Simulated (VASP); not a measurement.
# HfTeSe (P3m1) in VASP: single point with r2SCAN

Aim: the single point of HfTeSe with r2SCAN.

Everything below comes from runs of VASP 6.6.1. Logs are shortened: lines on timing, memory, paths and dates and some standing lists are left out, and cuts for length are marked.

### Step 1. The cell of the first run

It takes space group P3m1 (No. 156, trigonal). The conventional cell has a = 3.884 Å, b = 3.884 Å, c = 6.770 Å, α = 90.00°, β = 90.00°, γ = 120.00°. Within 3.5 Å of Hf (site symmetry 3m) lie 3 Se at 2.67 Å and 3 Te at 2.89 Å. Te (site symmetry 3m) has 3 Hf at 2.89 Å and 6 Te at 3.88 Å and 6 Se at 3.97 to 4.16 Å within 4.2 Å. Se (site symmetry 3m) has 3 Hf at 2.67 Å within 3.5 Å.

### Step 2. Single point, r2SCAN

POSCAR reads:

```
HfTeSe
1.0
    3.8840100000      0.0000000000      0.0000000000
   -1.9420100000      3.3636500000      0.0000000000
    0.0000000000      0.0000000000      6.7695800000
Hf Te Se
1 1 1
Direct
    0.0000000000      0.0000000000      0.9817700000
    0.6666666667      0.3333333333      0.2507200000
    0.3333333333      0.6666666667      0.7675200000
```

INCAR.step1 reads:

```
  PREC = Accurate
  ENCUT = 550
  ISMEAR = 0
  SIGMA = 0.01
  LREAL = False
  LASPH = True
  NELM = 120
  NBANDS = 18
  GGA = PE
  ALGO = Normal
  EDIFF = 1E-5
  LWAVE = True
  LCHARG = False
  GGA_COMPAT = False
```

INCAR.step2 reads:

```
  PREC = Accurate
  ENCUT = 550
  EDIFF = 1E-6
  ISMEAR = 0
  SIGMA = 0.01
  LREAL = False
  LASPH = True
  NELM = 120
  ALGO = Normal
  ISIF = 2
  LWAVE = False
  LCHARG = False
  METAGGA = R2SCAN
  LMIXTAU = True
  NBANDS = 18
  ISTART = 1
  GGA_COMPAT = False
```

KPOINTS reads:

```
regular mesh
0
Gamma
  3 3 2
```

Potentials or basis: VASP PAW PBE potentials, release 64 (Hf_pv, Te, Se).

On the command line:

```bash
> cat potpaw_PBE.64/Hf_pv/POTCAR potpaw_PBE.64/Te/POTCAR potpaw_PBE.64/Se/POTCAR > POTCAR
> cp INCAR.step1 INCAR
> mpirun -np 1 vasp_std > vasp.out
> cp INCAR.step2 INCAR
> mpirun -np 1 vasp_std > vasp.out
```

OUTCAR:

```text
PREC = Accurate
   ENCUT = 550
   EDIFF = 1E-6
   ISMEAR = 0
   LREAL = False
   LASPH = True
   NELM = 120
   ISIF = 2
   METAGGA = R2SCAN
   ISTART = 1

 ion  position               nearest neighbor table
   1  0.000  0.000  0.982-   3 2.67   3 2.67   3 2.67   2 2.89   2 2.89   2 2.89
   2  0.667  0.333  0.251-   1 2.89   1 2.89   1 2.89
   3  0.333  0.667  0.768-   1 2.67   1 2.67   1 2.67

  LATTYP: Found a hexagonal cell.
 ALAT       =     3.8840100000
 C/A-ratio  =     1.7429357803

  Lattice vectors:

 A1 = (   3.8840100000,   0.0000000000,   0.0000000000)
 A2 = (  -1.9420100000,   3.3636500000,   0.0000000000)
 A3 = (   0.0000000000,   0.0000000000,   6.7695800000)

Analysis of symmetry for initial positions (statically):
=====================================================================
 Subroutine PRICEL returns:
 Original cell was already a primitive cell.

 Routine SETGRP: Setting up the symmetry group for a
 hexagonal supercell.

 Subroutine GETGRP returns: Found  6 space group operations
 (whereof  6 operations were pure point group operations)
 out of a pool of 24 trial point group operations.

The static configuration has the point symmetry C_3v.

Analysis of symmetry for dynamics (positions and initial velocities):
=====================================================================
 Subroutine PRICEL returns:
 Original cell was already a primitive cell.

 Routine SETGRP: Setting up the symmetry group for a
 hexagonal supercell.

 Subroutine GETGRP returns: Found  6 space group operations
 (whereof  6 operations were pure point group operations)
 out of a pool of 24 trial point group operations.

The dynamic configuration has the point symmetry C_3v.

 Subroutine INISYM returns: Found  6 space group operations
 (whereof  6 operations are pure point group operations),
 and found     1 'primitive' translations

----------------------------------------------------------------------------------------

                                     Primitive cell

  volume of cell :      88.4408

  direct lattice vectors                    reciprocal lattice vectors
     3.884010000  0.000000000  0.000000000     0.257465866  0.148648429  0.000000000
    -1.942010000  3.363650000  0.000000000     0.000000000  0.297296092  0.000000000
     0.000000000  0.000000000  6.769580000     0.000000000  0.000000000  0.147719652

  length of vectors
     3.884010000  3.884011349  6.769580000     0.297296195  0.297296092  0.147719652

  position of ions in fractional coordinates (direct lattice)
     0.000000000  0.000000000  0.981770000
     0.666666667  0.333333333  0.250720000
     0.333333333  0.666666667  0.767520000

  ion indices of the primitive-cell ions
   primitive index   ion index
                 1           1
                 2           2
                 3           3

----------------------------------------------------------------------------------------

 KPOINTS: regular mesh

Automatic generation of k-mesh.
 Grid dimensions read from file:
 generate k-points for:    3    3    2

 Generating k-lattice:

  Cartesian coordinates                     Fractional coordinates (reciprocal lattice)
     0.085821955  0.049549476  0.000000000     0.333333333  0.000000000  0.000000000
     0.000000000  0.099098697  0.000000000     0.000000000  0.333333333  0.000000000
     0.000000000  0.000000000  0.073859826     0.000000000  0.000000000  0.500000000

  Length of vectors
     0.099098732  0.099098697  0.073859826

  Shift w.r.t. Gamma in fractional coordinates (k-lattice)
     0.000000000  0.000000000  0.000000000

 Subroutine IBZKPT returns following result:
 ===========================================

 Found      6 irreducible k-points:

 Following reciprocal coordinates:
            Coordinates               Weight
  0.000000  0.000000  0.000000      1.000000
  0.333333  0.000000  0.000000      6.000000
  0.333333  0.333333  0.000000      2.000000
  0.000000  0.000000  0.500000      1.000000
  0.333333  0.000000  0.500000      6.000000
  0.333333  0.333333  0.500000      2.000000
   k-points           NKPTS =      6   k-points in BZ     NKDIM =      6   number of bands    NBANDS=     18
   number of dos      NEDOS =    301   number of ions     NIONS =      3
   total plane-waves  NPLWV =  48600
   dimension x,y,z NGX =    30 NGY =   30 NGZ =   54
   dimension x,y,z NGXF=    60 NGYF=   60 NGZF=  108
   ions per type =               1   1   1
   NGX,Y,Z   is equivalent  to a cutoff of  12.84, 12.84, 13.26 a.u.
   NGXF,Y,Z  is equivalent  to a cutoff of  25.68, 25.68, 26.52 a.u.
 SYSTEM =  unknown system
   PREC   = accura    normal or accurate (medium, high low for compatibility)
   ISTART =      1    job   : 0-new  1-cont  2-samecut
   ICHARG =      0    charge: 1-file 2-atom 10-const
   ISPIN  =      1    spin polarized calculation?
   LNONCOLLINEAR =      F non collinear calculations
   LSORBIT =      F    spin-orbit coupling
   LASPH  =      T    aspherical Exc in radial PAW
   ENCUT  =  550.0 eV  40.42 Ry    6.36 a.u.   7.43  7.43 12.94*2*pi/ulx,y,z
   NELM   =    120;   NELMIN=  2; NELMDL=  0     # of ELM steps
   EDIFF  = 0.1E-05   stopping-criterion for ELM
   LREAL  =      F    real-space projection
   EDIFFG = 0.1E-04   stopping-criterion for IOM
   NSW    =      0    number of steps for IOM
   IBRION =     -1    ionic relax: 0-MD 1-quasi-New 2-CG
   NFREE  =      0    steps in history (QN), initial steepest desc. (CG)
   ISIF   =      2    stress and relaxation
   ISYM   =      2    0-nonsym 1-usesym 2-fastsym
   POTIM  = 0.5000    time-step for ionic-motion
   TEBEG  =    0.0;   TEEND  =   0.0 temperature during run
   PSTRESS=    0.0 pullay stress
   NELECT =      22.0000    total number of electrons
   NUPDOWN=      -1.0000    fix difference up-down
   EMIN   =  10.00;   EMAX   =-10.00  energy-range for DOS
   EFERMI =   0.00;   METHOD = LEGACY
   ISMEAR =     0;   SIGMA  =   0.01  broadening in eV -4-tet -1-fermi 0-gaus
   EFERMI_NEDOS =   21; number of points for ismear=-14 and -15
   IALGO  =     38    algorithm
   IMIX   =      4    mixing-type and parameters
     AMIX     =   0.40;   BMIX     =  1.00
     AMIX_MAG =   1.60;   BMIX_MAG =  1.00
  volume/ion in A,a.u.               =      29.48       198.94
  Fermi-wavevector in a.u.,A,eV,Ry     =   1.029591  1.945645 14.422962  1.060058
  Thomas-Fermi vector in A             =   2.163646
   LORBIT       =      0    0 simple, 1 ext, 2 COOP (PROOUT), +10 PAW based schemes
   METAGGA = R2SCAN    functional components
   LHFCALC =     F    Hartree Fock is set to
   AEXX    =    0.0000 exact exchange contribution
   IVDW    =     0    specifies the selected vdW correction
   LEPSILON=     F    determine dielectric tensor
   LRPA    =     F    only Hartree local field effects (RPA)
 non-spin polarized calculation
 Gauss-broadening in eV      SIGMA  =   0.01
  energy-cutoff  :      550.00
  volume of cell :       88.44
 maximum number of plane-waves:      2623
 NGX is ok and might be reduce to    30
   NGX = 15   NGY = 15   NGZ = 25

 number of electron      21.9999996 magnetization

 Free energy of the ion-electron system (eV)
  ---------------------------------------------------
  ext. energy  EPLUGINS =         0.00000000
  ---------------------------------------------------
  free energy    TOTEN  =       -88.35234101 eV

  energy without entropy =      -88.35234101  energy(sigma->0) =      -88.35234101

 E-fermi :   4.1799     XC(G=0):  -9.6222

 val. band max:        4.0512214523   @ k =   0.0000   0.0000   0.0000
 cond. band min:       4.3272592128   @ k =   0.3333   0.0000   0.5000
 fundamental gap:      0.2760377605
 Fermi energy:         4.1798742996

 k-point     1 :       0.0000    0.0000    0.0000
  band No.  band energies     occupation
      1     -29.2197      2.00000
      2     -29.1349      2.00000
      3     -29.1349      2.00000
      4     -10.1994      2.00000
      5      -7.6901      2.00000
      6      -1.3995      2.00000
      7       0.7094      2.00000
      8       0.7094      2.00000
      9       3.2041      2.00000
     10       4.0512      2.00000
     11       4.0512      2.00000
     12       4.9528      0.00000
     13       4.9528      0.00000
     14       5.3268      0.00000
     15       7.8597      0.00000
     16       8.3313      0.00000
     17       8.3314      0.00000
     18       9.6639      0.00000

 k-point     2 :       0.3333    0.0000    0.0000
  band No.  band energies     occupation
      1     -29.2079      2.00000
      2     -29.2007      2.00000
      3     -29.1505      2.00000
      4      -9.6531      2.00000
      5      -7.1576      2.00000
      6      -0.8340      2.00000
      7       0.0088      2.00000
      8       0.4109      2.00000
      9       0.8173      2.00000
     10       2.2882      2.00000
     11       2.6653      2.00000
     12       4.4398      0.00000
     13       6.3520      0.00000
     14       6.5150      0.00000
     15       8.2723      0.00000
     16       8.5737      0.00000
     17       9.5333      0.00000
     18      10.3898      0.00000

 k-point     3 :       0.3333    0.3333    0.0000
  band No.  band energies     occupation
      1     -29.2013      2.00000
      2     -29.1976      2.00000
      3     -29.1948      2.00000
      4      -9.3998      2.00000
      5      -6.6932      2.00000
      6      -0.8372      2.00000
      7      -0.4808      2.00000
      8       0.1477      2.00000
      9       0.9422      2.00000
     10       1.3327      2.00000
     11       1.4959      2.00000
     12       5.5707      0.00000
     13       6.2342      0.00000
     14       6.6662      0.00000
     15       7.5930      0.00000
     16       8.2746      0.00000
     17       8.9556      0.00000
     18      12.4473      0.00000

 k-point     4 :       0.0000    0.0000    0.5000
  band No.  band energies     occupation
      1     -29.2197      2.00000
      2     -29.1349      2.00000
      3     -29.1349      2.00000
      4     -10.1440      2.00000
      5      -7.8479      2.00000
      6      -0.4886      2.00000
      7       0.7292      2.00000
      8       0.7292      2.00000
      9       1.4919      2.00000
     10       3.9524      2.00000
     11       3.9524      2.00000
     12       4.9388      0.00000
     13       4.9388      0.00000
     14       5.6959      0.00000
     15       8.6169      0.00000
     16       8.6169      0.00000
     17       8.7866      0.00000
     18      10.9211      0.00000

 k-point     5 :       0.3333    0.0000    0.5000
  band No.  band energies     occupation
      1     -29.2079      2.00000
      2     -29.2007      2.00000
      3     -29.1505      2.00000
      4      -9.6410      2.00000
      5      -7.1830      2.00000
      6      -0.9603      2.00000
      7      -0.1986      2.00000
      8       0.7846      2.00000
      9       1.0022      2.00000
     10       2.2625      2.00000
     11       2.7349      2.00000
     12       4.3273      0.00000
     13       6.4200      0.00000
     14       6.5660      0.00000
     15       8.0917      0.00000
     16       8.2528      0.00000
     17       9.0287      0.00000
     18       9.8034      0.00000

 k-point     6 :       0.3333    0.3333    0.5000
  band No.  band energies     occupation
      1     -29.2013      2.00000
      2     -29.1976      2.00000
      3     -29.1947      2.00000
      4      -9.3997      2.00000
      5      -6.6936      2.00000
      6      -0.6584      2.00000
      7      -0.5498      2.00000
      8      -0.1482      2.00000
      9       0.9729      2.00000
     10       1.4176      2.00000
     11       1.6424      2.00000
     12       5.6217      0.00000
     13       6.0155      0.00000
     14       6.1558      0.00000
     15       8.1161      0.00000
     16       9.0978      0.00000
     17      10.1504      0.00000
     18      10.8112      0.00000

------------------------ aborting loop because EDIFF is reached ----------------------------------------

  FORCE on cell =-STRESS in cart. coord.  units (eV):
  Direction    XX          YY          ZZ          XY          YZ          ZX
  --------------------------------------------------------------------------------------
  -------------------------------------------------------------------------------------
  Total        1.2971464      1.2971454     -0.4534652     -0.0000019      0.0000000     -0.0000000
  in kB       23.4988560     23.4988374     -8.2148886     -0.0000349      0.0000000     -0.0000000
  external PRESSURE =      12.9276016 kB  Pullay stress =       0.0000000 kB

 VOLUME and BASIS-vectors are now :
 -----------------------------------------------------------------------------
  energy-cutoff  :      550.00
  volume of cell :       88.44
      direct lattice vectors                 reciprocal lattice vectors
     3.884010000  0.000000000  0.000000000     0.257465866  0.148648429  0.000000000
    -1.942010000  3.363650000  0.000000000     0.000000000  0.297296092  0.000000000
     0.000000000  0.000000000  6.769580000     0.000000000  0.000000000  0.147719652

 POSITION                                       TOTAL-FORCE (eV/Angst)
 -----------------------------------------------------------------------------------
      0.00000      0.00000      6.64617         0.000000      0.000000      0.155570
      1.94200      1.12122      1.69727         0.000000      0.000000     -0.212135
     -0.00000      2.24243      5.19579        -0.000000      0.000000      0.056565
 -----------------------------------------------------------------------------------
    total drift:                               -0.000016      0.000004      0.000497

  FREE ENERGIE OF THE ION-ELECTRON SYSTEM (eV)
  ---------------------------------------------------
  free  energy   TOTEN  =       -88.3523410051 eV

  energy  without entropy=      -88.3523410051  energy(sigma->0) =      -88.35234101
```

It took 2.3 min on 1 thread of Intel Xeon 8259CL, shared host; peak memory 0.2 GiB.

What came out:

```yaml
Free_energy: -88.3523 eV
Pressure: 1.3 GPa
Largest_force: 0.212 eV/Å
Band_gap_on_the_k_mesh: 0.28 eV (least direct gap 0.90 eV)
```

Forces on the atoms (eV/Å):
```
Hf   0.000  0.000  0.156
Te   0.000  0.000 -0.212
Se   0.000  0.000  0.057
```

Caveat: the k points lie up to 0.62 Å⁻¹ apart; semilocal functionals underestimate gaps, and a narrow one can read as zero; the PAW data sets were made with another functional, which shifts forces and pressure a little; spin-orbit coupling is left out, which moves the levels of the heavy elements. A k mesh can miss the band edges.
